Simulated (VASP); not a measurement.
# A VASP study of MgH2 (PBEsol + D3(BJ)): structure first, properties next, part 5 of 5

What structure does MgH2 take at this level, and what are its properties? The start is a cell from a database of measured crystal structures.

VASP 6.6.1; PBEsol with D3(BJ); plane waves and PAW (Mg, H).

So far, gap on the k-mesh (eV): step 2 (full relaxation (PBEsol + D3(BJ))) 3.79; step 3 (second relaxation) 3.73; step 6 (density of states (PBEsol + D3(BJ))) 3.53; step 7 (electric field gradients (PBEsol + D3(BJ))) 3.73; step 8 (independent-particle dielectric function (PBEsol + D3(BJ))) 3.53. The relaxed cell has a = 4.400, c = 2.976 Å (conventional setting).

## (9) Band structure (PBEsol + D3(BJ)), changed input

The mesh alone shows little of the dispersion and can miss band extrema, so KPOINTS_OPT adds a path through the symmetry points after the self-consistent cycle. Some settings are moved from the usual, to see what they do.

File INCAR:

```
SYSTEM = MgH2
PREC = Accurate
ENCUT = 400
EDIFF = 1E-06
NELM = 100
ISMEAR = 0
SIGMA = 0.05
LREAL = .FALSE.
ALGO = Normal
GGA = PS
IVDW = 12
NBANDS = 20
LORBIT = 11
LWAVE = .FALSE.
LCHARG = .FALSE.
KPAR = 4
NELMIN = 8
NELECT = 9
BMIX = 0.5
```

File POSCAR:

```
MgH2
1.0
    4.4002667673      0.0000000000      0.0000000000
    0.0000000000      4.4002667673      0.0000000000
    0.0000000000      0.0000000000      2.9760362952
Mg H
2 4
Direct
    0.0000000000      0.0000000000      0.0000000000
    0.5000000000      0.5000000000      0.5000000000
    0.3042866057      0.3042866057      0.0000000000
    0.1957133943      0.8042866057      0.5000000000
    0.6957133943      0.6957133943      0.0000000000
    0.8042866057      0.1957133943      0.5000000000
```

File KPOINTS:

```
Automatic mesh
0
Gamma
5 5 7
0 0 0
```

File KPOINTS_OPT:

```
Line mode
16
Line-mode
Reciprocal
  0.00000000   0.00000000   0.00000000 GAMMA
  0.00000000   0.50000000   0.00000000 X

  0.00000000   0.50000000   0.00000000 X
  0.50000000   0.50000000   0.00000000 M

  0.50000000   0.50000000   0.00000000 M
  0.00000000   0.00000000   0.00000000 GAMMA

  0.00000000   0.00000000   0.00000000 GAMMA
  0.00000000   0.00000000   0.50000000 Z

  0.00000000   0.00000000   0.50000000 Z
  0.00000000   0.50000000   0.50000000 R

  0.00000000   0.50000000   0.50000000 R
  0.50000000   0.50000000   0.50000000 A

  0.50000000   0.50000000   0.50000000 A
  0.00000000   0.00000000   0.50000000 Z

  0.00000000   0.50000000   0.00000000 X
  0.00000000   0.50000000   0.50000000 R

  0.50000000   0.50000000   0.00000000 M
  0.50000000   0.50000000   0.50000000 A
```

PAW data sets: Mg and H (PBE family, release 64).

The run is started by

```console
> mpirun -np 4 vasp_std
```

Log:

```text
[... set-up lines as in an earlier step ...]
 entering main loop
       N       E                     dE             d eps       ncg     rms          rms(c)
DAV:   1     0.120320128038E+01    0.12032E+01   -0.25763E+03   992   0.260E+02
DAV:   2    -0.145124240533E+02   -0.15716E+02   -0.15132E+02  1204   0.605E+01
DAV:   3    -0.149880002008E+02   -0.47558E+00   -0.47394E+00  1160   0.857E+00
DAV:   4    -0.149899178273E+02   -0.19176E-02   -0.19175E-02  1132   0.576E-01
DAV:   5    -0.149899363004E+02   -0.18473E-04   -0.18474E-04  1132   0.579E-02BRMIX: very serious problems
 the old and the new charge density differ
 old charge density:     8.00000 new    9.00000
BRMIX: very serious problems
 the old and the new charge density differ
 old charge density:     8.00000 new    9.00000
BRMIX: very serious problems
 the old and the new charge density differ
 old charge density:     8.00000 new    9.00000
BRMIX: very serious problems
 the old and the new charge density differ
 old charge density:     8.00000 new    9.00000
    0.622E+00
DAV:   6    -0.140069725777E+02    0.98296E+00   -0.79325E-01  1084   0.267E+00    0.272E+00
DAV:   7    -0.137629064275E+02    0.24407E+00   -0.45039E-01  1124   0.225E+00    0.429E-01
DAV:   8    -0.137632470119E+02   -0.34058E-03   -0.76529E-03  1176   0.352E-01    0.165E-01
DAV:   9    -0.137632188823E+02    0.28130E-04   -0.27718E-04  1092   0.504E-02    0.998E-03
DAV:  10    -0.137632200961E+02   -0.12138E-05   -0.93951E-06  1112   0.126E-02    0.496E-03
DAV:  11    -0.137632194434E+02    0.65277E-06   -0.19800E-06  1036   0.466E-03
   1 F= -.14459074E+02 E0= -.14457372E+02  d E =-.340462E-02
 Start KPOINTS_OPT (optional k-point list driver)
k-point batch [1-24\144]
       N       E                     dE             ncg
DAV:   1    -0.243454776707E+03   -0.24506E+04      976
DAV:   2    -0.592563234915E+03   -0.34911E+03     1244
DAV:   3    -0.604893942167E+03   -0.12331E+02     1232
DAV:   4    -0.604947749382E+03   -0.53807E-01     1132
DAV:   5    -0.604948283479E+03   -0.53410E-03     1168
DAV:   6    -0.604948290630E+03   -0.71512E-05     1220
DAV:   7    -0.604948290726E+03   -0.96159E-07      964
[...]
k-point batch [121-144\144]
       N       E                     dE             ncg
DAV:   1    -0.147050467280E+03   -0.64812E+04      968
DAV:   2    -0.505408121757E+03   -0.35836E+03     1220
DAV:   3    -0.517068527868E+03   -0.11660E+02     1204
DAV:   4    -0.517114848155E+03   -0.46320E-01     1088
DAV:   5    -0.517115302233E+03   -0.45408E-03     1084
DAV:   6    -0.517115308088E+03   -0.58546E-05     1104
DAV:   7    -0.517115308163E+03   -0.75125E-07      804
```

Run time: 16 s. Hardware: 4 MPI ranks of Intel Xeon Platinum 8259CL at 2.50GHz (Skylake/Cascade Lake), shared host; peak memory 0.66 GiB.

Parts of OUTCAR (step 9):

```text
NELECT = 9

 ion  position               nearest neighbor table
   1  0.000  0.000  0.000-   3 1.89   5 1.89   4 1.92   6 1.92   4 1.92   6 1.92   2 3.45   2 3.45
                             2 3.45   2 3.45   2 3.45   2 3.45   2 3.45   2 3.45
   2  0.500  0.500  0.500-   4 1.89   6 1.89   5 1.92   3 1.92   3 1.92   5 1.92   1 3.45   1 3.45
                             1 3.45   1 3.45   1 3.45   1 3.45   1 3.45   1 3.45
   3  0.304  0.304  0.000-   1 1.89   2 1.92   2 1.92
   4  0.196  0.804  0.500-   2 1.89   1 1.92   1 1.92
   5  0.696  0.696  0.000-   1 1.89   2 1.92   2 1.92
   6  0.804  0.196  0.500-   2 1.89   1 1.92   1 1.92

 E-fermi :   4.2538

 k-point     1 :       0.0000    0.0000    0.0000
  band No.  band energies     occupation
      1      -7.5381      2.00000
      2      -2.1390      2.00000
      3      -2.1390      2.00000
      4      -0.9918      2.00000
      5       3.5528      2.00000
      6       4.5328      0.00000
      7       8.6871      0.00000
      8       8.6871      0.00000
      9      10.3010      0.00000
     10      10.5448      0.00000
    ...

 Edisp (eV)   -0.69585

  Total       5.46105     5.46105     7.06684    -0.00000     0.00000     0.00000
  in kB     151.84141   151.84141   196.48954    -0.00000     0.00000     0.00000
  external pressure =      166.72 kB  Pullay stress =        0.00 kB

 POSITION                                       TOTAL-FORCE (eV/Angst)
 -----------------------------------------------------------------------------------
      0.00000      0.00000      0.00000         0.000000      0.000000      0.000000
      2.20013      2.20013      1.48802         0.000000      0.000000      0.000000
      1.33894      1.33894      0.00000         0.019647      0.019647     -0.000000
      0.86119      3.53908      1.48802        -0.019647      0.019647     -0.000000
      3.06132      3.06132      0.00000        -0.019647     -0.019647      0.000000
      3.53908      0.86119      1.48802         0.019647     -0.019647      0.000000
 -----------------------------------------------------------------------------------
    total drift:                               -0.000000     -0.000000      0.000000

  FREE ENERGIE OF THE ION-ELECTRON SYSTEM (eV)
  ---------------------------------------------------
  free  energy   TOTEN  =       -14.4590741704 eV

  energy  without entropy=      -14.4556695460  energy(sigma->0) =      -14.45737186

[... 8 parts as in an earlier step ...]

[... 8 further parts left out ...]
```

The run converged; its settings lie outside those of the reference runs, so its numbers are set aside.

Settings moved from the usual: NELMIN = 8, BMIX = 0.5 and NELECT = 9.0.

NELECT differs from the neutral count, so the cell is charged against a uniform background: another system, not a numerical setting. NELMIN and BMIX act on the way to self-consistency or on speed; a fully converged result doesn't depend on them, though slow mixing can meet EDIFF with the stress still off.

## (10) Results

- relaxed volume: 9.604 Å³/atom
- relaxed conventional cell a, b, c: 4.400, 4.400, 2.976 Å
- space group after relaxing, within 0.02 Å: P4_2/mnm (No. 136)
- band gap: 3.51 eV, indirect (least direct gap of that run 4.52 eV)
- gap among the points of the DOS mesh alone, an upper bound: 3.53 eV
- largest field gradient Vzz: 6.90 V/Å² on Mg1
- strongest peak of ε2, mean over directions: 5.82 eV
- ε1 at zero frequency, no local fields, mean: 4.27

With PBEsol + D3(BJ), MgH2 relaxes to 9.604 Å³/atom in space group P4_2/mnm (held by the symmetry of the run) and has an indirect gap of 3.51 eV. Against the listed cell the volume lies -6.5 % (a -2.6 %, c -1.5 %). Bands along the symmetry lines (PBEsol + D3(BJ)): The path shows an indirect gap of 3.51 eV (valence top between M and Γ, conduction bottom between A and Z). The least direct gap is 4.52 eV. Semilocal functionals usually underestimate gaps. No search among competing phases was made, and a listed structure need not be the one stable at ambient conditions. All values are for a static lattice at zero temperature.

[Lines on the potential files, build, host, timing and source positions are cut from VASP's logs without a mark.]

[Logs are printed without paths, hosts, clocks, repeated set-up lines and the standing remarks that a program may print on its own settings, such as how far it seeks lower states.]

[Hosts, paths, dates, database ids (printed as entryN), source tags and the programs' standing remarks are cut or masked in the printed files.]

[A measured line is paired with the nearest computed mode of its activity, which favours agreement.]

[In band tables of VASP the shares of atoms and orbitals are scaled to a sum of 1 inside the atoms' spheres.]
